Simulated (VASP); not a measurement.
# ZrTi (P4/mmm) in VASP: a series of runs

One crystal, ZrTi, is run at these levels: PBEsol; tasks: single point.

All numbers are computed with VASP 6.6.1; they aren't measurements. Logs are shortened: lines on timing, memory, paths and dates and some standing lists are left out, and cuts for length are marked.

## (1) The crystal as given

Symmetry: P4/mmm, No. 123, tetragonal system. Conventional cell: a = 3.112 Å, b = 3.112 Å, c = 4.198 Å, α = 90.00°, β = 90.00°, γ = 90.00°. Zr (site symmetry 4/mmm) is surrounded by 8 Ti at 3.04 Å and 4 Zr at 3.11 Å. Ti (site symmetry 4/mmm) has 8 Zr at 3.04 Å and 4 Ti at 3.11 Å as nearest neighbours.

The cell comes from a database or a generator and needn't be the stable form of this composition.

## (2) Single point, PBEsol

INCAR

```
SYSTEM = ZrTi
ALGO     = Normal         ! electronic algorithm
EDIFF    = 1E-6           ! SCF threshold, eV
ENCUT    = 520            ! plane-wave cutoff, eV
GGA      = PS             ! functional
ISIF     = 2              ! what is computed and relaxed
ISMEAR   = 0              ! smearing method
LASPH    = .True.         ! aspherical terms in the spheres
LCHARG   = .False.        ! write CHGCAR
LREAL    = .False.        ! projectors in reciprocal space
LWAVE    = .False.        ! write WAVECAR
NBANDS   = 19             ! bands
NELM     = 60             ! most SCF steps
PREC     = Accurate       ! precision mode
SIGMA    = 0.1            ! smearing width, eV
```

KPOINTS

```
k-points
0
Gamma
  7 7 6
  0 0 0
```

POSCAR

```
ZrTi
1.0
    3.1119350000      0.0000000000      0.0000000000
    0.0000000000      3.1119350000      0.0000000000
    0.0000000000      0.0000000000      4.1977650000
Zr Ti
1 1
Direct
    0.5000000000      0.5000000000      0.5000000000
    0.0000000000      0.0000000000      0.0000000000
```

Potentials or basis: VASP PAW PBE potentials, release 64 (Zr_sv, Ti_sv).

On the command line:

```bash
cat potpaw_PBE.64/Zr_sv/POTCAR potpaw_PBE.64/Ti_sv/POTCAR > POTCAR
mpirun -np 1 vasp_std > vasp.out
```

OUTCAR:

```text
SYSTEM = ZrTi
   EDIFF = 1E-6
   ENCUT = 520
   GGA = PS
   ISIF = 2
   ISMEAR = 0
   LASPH = .True.
   LREAL = .False.
   NELM = 60
   PREC = Accurate

 ion  position               nearest neighbor table
   1  0.500  0.500  0.500-   2 3.04   2 3.04   2 3.04   2 3.04   2 3.04   2 3.04   2 3.04   2 3.04

   2  0.000  0.000  0.000-   1 3.04   1 3.04   1 3.04   1 3.04   1 3.04   1 3.04   1 3.04   1 3.04

  LATTYP: Found a simple tetragonal cell.
 ALAT       =     3.1119350000
 C/A-ratio  =     1.3489243831

  Lattice vectors:

 A1 = (   3.1119350000,   0.0000000000,   0.0000000000)
 A2 = (   0.0000000000,   3.1119350000,   0.0000000000)
 A3 = (   0.0000000000,   0.0000000000,   4.1977650000)

Analysis of symmetry for initial positions (statically):
=====================================================================
 Subroutine PRICEL returns:
 Original cell was already a primitive cell.

 Routine SETGRP: Setting up the symmetry group for a
 simple tetragonal supercell.

 Subroutine GETGRP returns: Found 16 space group operations
 (whereof 16 operations were pure point group operations)
 out of a pool of 16 trial point group operations.

The static configuration has the point symmetry D_4h.

Analysis of symmetry for dynamics (positions and initial velocities):
=====================================================================
 Subroutine PRICEL returns:
 Original cell was already a primitive cell.

 Routine SETGRP: Setting up the symmetry group for a
 simple tetragonal supercell.

 Subroutine GETGRP returns: Found 16 space group operations
 (whereof 16 operations were pure point group operations)
 out of a pool of 16 trial point group operations.

The dynamic configuration has the point symmetry D_4h.

 Subroutine INISYM returns: Found 16 space group operations
 (whereof 16 operations are pure point group operations),
 and found     1 'primitive' translations

----------------------------------------------------------------------------------------

                                     Primitive cell

  volume of cell :      40.6517

  direct lattice vectors                    reciprocal lattice vectors
     3.111935000  0.000000000  0.000000000     0.321343473  0.000000000  0.000000000
     0.000000000  3.111935000  0.000000000     0.000000000  0.321343473  0.000000000
     0.000000000  0.000000000  4.197765000     0.000000000  0.000000000  0.238222006

  length of vectors
     3.111935000  3.111935000  4.197765000     0.321343473  0.321343473  0.238222006

  position of ions in fractional coordinates (direct lattice)
     0.500000000  0.500000000  0.500000000
     0.000000000  0.000000000  0.000000000

  ion indices of the primitive-cell ions
   primitive index   ion index
                 1           1
                 2           2

----------------------------------------------------------------------------------------

 KPOINTS: k-points

Automatic generation of k-mesh.
 Grid dimensions read from file:
 generate k-points for:    7    7    6

 Generating k-lattice:

  Cartesian coordinates                     Fractional coordinates (reciprocal lattice)
     0.045906210  0.000000000  0.000000000     0.142857143  0.000000000  0.000000000
     0.000000000  0.045906210  0.000000000     0.000000000  0.142857143  0.000000000
     0.000000000  0.000000000  0.039703668     0.000000000  0.000000000  0.166666667

  Length of vectors
     0.045906210  0.045906210  0.039703668

  Shift w.r.t. Gamma in fractional coordinates (k-lattice)
     0.000000000  0.000000000  0.000000000

 Subroutine IBZKPT returns following result:
 ===========================================

 Found     40 irreducible k-points:

 Following reciprocal coordinates:
            Coordinates               Weight
  0.000000  0.000000  0.000000      1.000000
  0.142857  0.000000  0.000000      4.000000
  0.285714  0.000000  0.000000      4.000000
  0.428571  0.000000  0.000000      4.000000
  0.142857  0.142857  0.000000      4.000000
  0.285714  0.142857  0.000000      8.000000
[... 16 lines left out ...]
  0.285714  0.000000  0.333333      8.000000
  0.428571  0.000000  0.333333      8.000000
 [... further k-points ...]
   k-points           NKPTS =     40   k-points in BZ     NKDIM =     40   number of bands    NBANDS=     19
   number of dos      NEDOS =    301   number of ions     NIONS =      2
   total plane-waves  NPLWV =  18432
   dimension x,y,z NGX =    24 NGY =   24 NGZ =   32
   dimension x,y,z NGXF=    48 NGYF=   48 NGZF=   64
   ions per type =               1   1
   NGX,Y,Z   is equivalent  to a cutoff of  12.82, 12.82, 12.67 a.u.
   NGXF,Y,Z  is equivalent  to a cutoff of  25.64, 25.64, 25.35 a.u.
 SYSTEM =  ZrTi
   PREC   = accura    normal or accurate (medium, high low for compatibility)
   ISTART =      0    job   : 0-new  1-cont  2-samecut
   ICHARG =      2    charge: 1-file 2-atom 10-const
   ISPIN  =      1    spin polarized calculation?
   LNONCOLLINEAR =      F non collinear calculations
   LSORBIT =      F    spin-orbit coupling
   LASPH  =      T    aspherical Exc in radial PAW
   ENCUT  =  520.0 eV  38.22 Ry    6.18 a.u.   5.79  5.79  7.81*2*pi/ulx,y,z
   NELM   =     60;   NELMIN=  2; NELMDL= -5     # of ELM steps
   EDIFF  = 0.1E-05   stopping-criterion for ELM
   LREAL  =      F    real-space projection
   EDIFFG = 0.1E-04   stopping-criterion for IOM
   NSW    =      0    number of steps for IOM
   IBRION =     -1    ionic relax: 0-MD 1-quasi-New 2-CG
   NFREE  =      0    steps in history (QN), initial steepest desc. (CG)
   ISIF   =      2    stress and relaxation
   ISYM   =      2    0-nonsym 1-usesym 2-fastsym
   POTIM  = 0.5000    time-step for ionic-motion
   TEBEG  =    0.0;   TEEND  =   0.0 temperature during run
   PSTRESS=    0.0 pullay stress
   NELECT =      24.0000    total number of electrons
   NUPDOWN=      -1.0000    fix difference up-down
   EMIN   =  10.00;   EMAX   =-10.00  energy-range for DOS
   EFERMI =   0.00;   METHOD = LEGACY
   ISMEAR =     0;   SIGMA  =   0.10  broadening in eV -4-tet -1-fermi 0-gaus
   EFERMI_NEDOS =   21; number of points for ismear=-14 and -15
   IALGO  =     38    algorithm
   IMIX   =      4    mixing-type and parameters
     AMIX     =   0.40;   BMIX     =  1.00
     AMIX_MAG =   1.60;   BMIX_MAG =  1.00
  volume/ion in A,a.u.               =      20.33       137.17
  Fermi-wavevector in a.u.,A,eV,Ry     =   1.373364  2.595281 25.662323  1.886128
  Thomas-Fermi vector in A             =   2.498887
   LORBIT       =      0    0 simple, 1 ext, 2 COOP (PROOUT), +10 PAW based schemes
   GGA     = PS    functional components
   LHFCALC =     F    Hartree Fock is set to
   AEXX    =    0.0000 exact exchange contribution
   IVDW    =     0    specifies the selected vdW correction
   LEPSILON=     F    determine dielectric tensor
   LRPA    =     F    only Hartree local field effects (RPA)
 non-spin polarized calculation
 Gauss-broadening in eV      SIGMA  =   0.10
  energy-cutoff  :      520.00
  volume of cell :       40.65
 maximum number of plane-waves:      1106
 NGX is ok and might be reduce to    24
   NGX = 11   NGY = 11   NGZ = 15

 number of electron      23.9999997 magnetization

 Free energy of the ion-electron system (eV)
  ---------------------------------------------------
  ext. energy  EPLUGINS =         0.00000000
  ---------------------------------------------------
  free energy    TOTEN  =       -17.23541746 eV

  energy without entropy =      -17.21282176  energy(sigma->0) =      -17.22411961

 E-fermi :   8.4602     XC(G=0): -11.3882

 val. band max:        8.4572624715   @ k =   0.2857   0.0000   0.5000
 cond. band min:       8.4605859688   @ k =   0.4286   0.2857   0.3333
 fundamental gap:      0.0033234973
 Fermi energy:         8.4601849130

 k-point     1 :       0.0000    0.0000    0.0000
  band No.  band energies     occupation
      1     -48.1806      2.00000
      2     -39.8361      2.00000
      3     -24.5539      2.00000
      4     -24.4201      2.00000
      5     -24.4201      2.00000
      6     -17.9087      2.00000
[... 11 lines left out ...]
     18      13.3496      0.00000
     19      13.3500      0.00000

 k-point     2 :       0.1429    0.0000    0.0000
  band No.  band energies     occupation
      1     -48.1771      2.00000
      2     -39.8236      2.00000
      3     -24.5478      2.00000
      4     -24.4556      2.00000
      5     -24.4166      2.00000
      6     -17.8993      2.00000
[... 11 lines left out ...]
     18      12.7387      0.00000
     19      13.1748      0.00000

 k-point     3 :       0.2857    0.0000    0.0000
  band No.  band energies     occupation
      1     -48.1691      2.00000
      2     -39.7955      2.00000
      3     -24.5345      2.00000
      4     -24.5339      2.00000
      5     -24.4087      2.00000
      6     -18.0093      2.00000
[... 11 lines left out ...]
     18      11.7303      0.00000
     19      12.7132      0.00000

 k-point     4 :       0.4286    0.0000    0.0000
  band No.  band energies     occupation
      1     -48.1627      2.00000
      2     -39.7728      2.00000
      3     -24.5971      2.00000
      4     -24.5227      2.00000
      5     -24.4023      2.00000
      6     -18.2394      2.00000
[... 11 lines left out ...]
     18      12.2131      0.00000
     19      12.2176      0.00000

 k-point     5 :       0.1429    0.1429    0.0000
  band No.  band energies     occupation
      1     -48.1736      2.00000
      2     -39.8112      2.00000
      3     -24.5420      2.00000
      4     -24.4525      2.00000
      5     -24.4519      2.00000
      6     -17.8887      2.00000
[... 11 lines left out ...]
     18      12.0678      0.00000
     19      13.2177      0.00000
[... 334 lines left out ...]
      2     -39.8368      2.00000
      3     -24.5466      2.00000
      4     -24.4184      2.00000
      5     -24.4184      2.00000
      6     -17.9615      2.00000
[... 11 lines left out ...]
     18      11.8064      0.00000
     19      11.8064      0.00000

 k-point    22 :       0.1429    0.0000    0.3333
  band No.  band energies     occupation
      1     -48.1766      2.00000
      2     -39.8240      2.00000
      3     -24.5444      2.00000
      4     -24.4559      2.00000
      5     -24.4151      2.00000
      6     -17.9433      2.00000
[... 11 lines left out ...]
     18      11.9524      0.00000
     19      12.5628      0.00000

 k-point    23 :       0.2857    0.0000    0.3333
  band No.  band energies     occupation
      1     -48.1687      2.00000
      2     -39.7950      2.00000
      3     -24.5437      2.00000
      4     -24.5353      2.00000
      5     -24.4077      2.00000
      6     -17.9969      2.00000
[... 11 lines left out ...]
     18      12.1063      0.00000
     19      13.0982      0.00000

 k-point    24 :       0.4286    0.0000    0.3333
  band No.  band energies     occupation
      1     -48.1624      2.00000
      2     -39.7716      2.00000
      3     -24.6061      2.00000
      4     -24.5353      2.00000
      5     -24.4018      2.00000
      6     -18.2171      2.00000
[... 11 lines left out ...]
     18      12.2665      0.00000
     19      13.0710      0.00000

 [... further k-points ...]
[... 5 lines left out ...]
  --------------------------------------------------------------------------------------
  -------------------------------------------------------------------------------------
  Total       -0.8715566     -0.8715566     -1.2169780      0.0000000      0.0000000      0.0000000
  in kB      -34.3500238    -34.3500238    -47.9638642      0.0000000      0.0000000      0.0000000
  external PRESSURE =     -38.8879706 kB  Pullay stress =       0.0000000 kB

 VOLUME and BASIS-vectors are now :
 -----------------------------------------------------------------------------
  energy-cutoff  :      520.00
  volume of cell :       40.65
      direct lattice vectors                 reciprocal lattice vectors
     3.111935000  0.000000000  0.000000000     0.321343473  0.000000000  0.000000000
     0.000000000  3.111935000  0.000000000     0.000000000  0.321343473  0.000000000
     0.000000000  0.000000000  4.197765000     0.000000000  0.000000000  0.238222006

 POSITION                                       TOTAL-FORCE (eV/Angst)
 -----------------------------------------------------------------------------------
      1.55597      1.55597      2.09888         0.000000      0.000000      0.000000
      0.00000      0.00000      0.00000         0.000000      0.000000      0.000000
 -----------------------------------------------------------------------------------
    total drift:                                0.000000      0.000000     -0.000000

  FREE ENERGIE OF THE ION-ELECTRON SYSTEM (eV)
  ---------------------------------------------------
  free  energy   TOTEN  =       -17.2354174596 eV

  energy  without entropy=      -17.2128217575  energy(sigma->0) =      -17.22411961
```

Wall time 9.9 s (1 thread of Intel Xeon 6975P-C (Granite Rapids), shared host); peak memory 0.16 GiB.

What came out:

```
Free energy            : -17.2354 eV
Pressure               : -3.9 GPa
Band gap on the k mesh : none (metal or under the smearing width)
```

Caveat: the PAW data sets were made with another functional, which shifts forces and pressure a little.

(Part 1 of 2 ends here.)
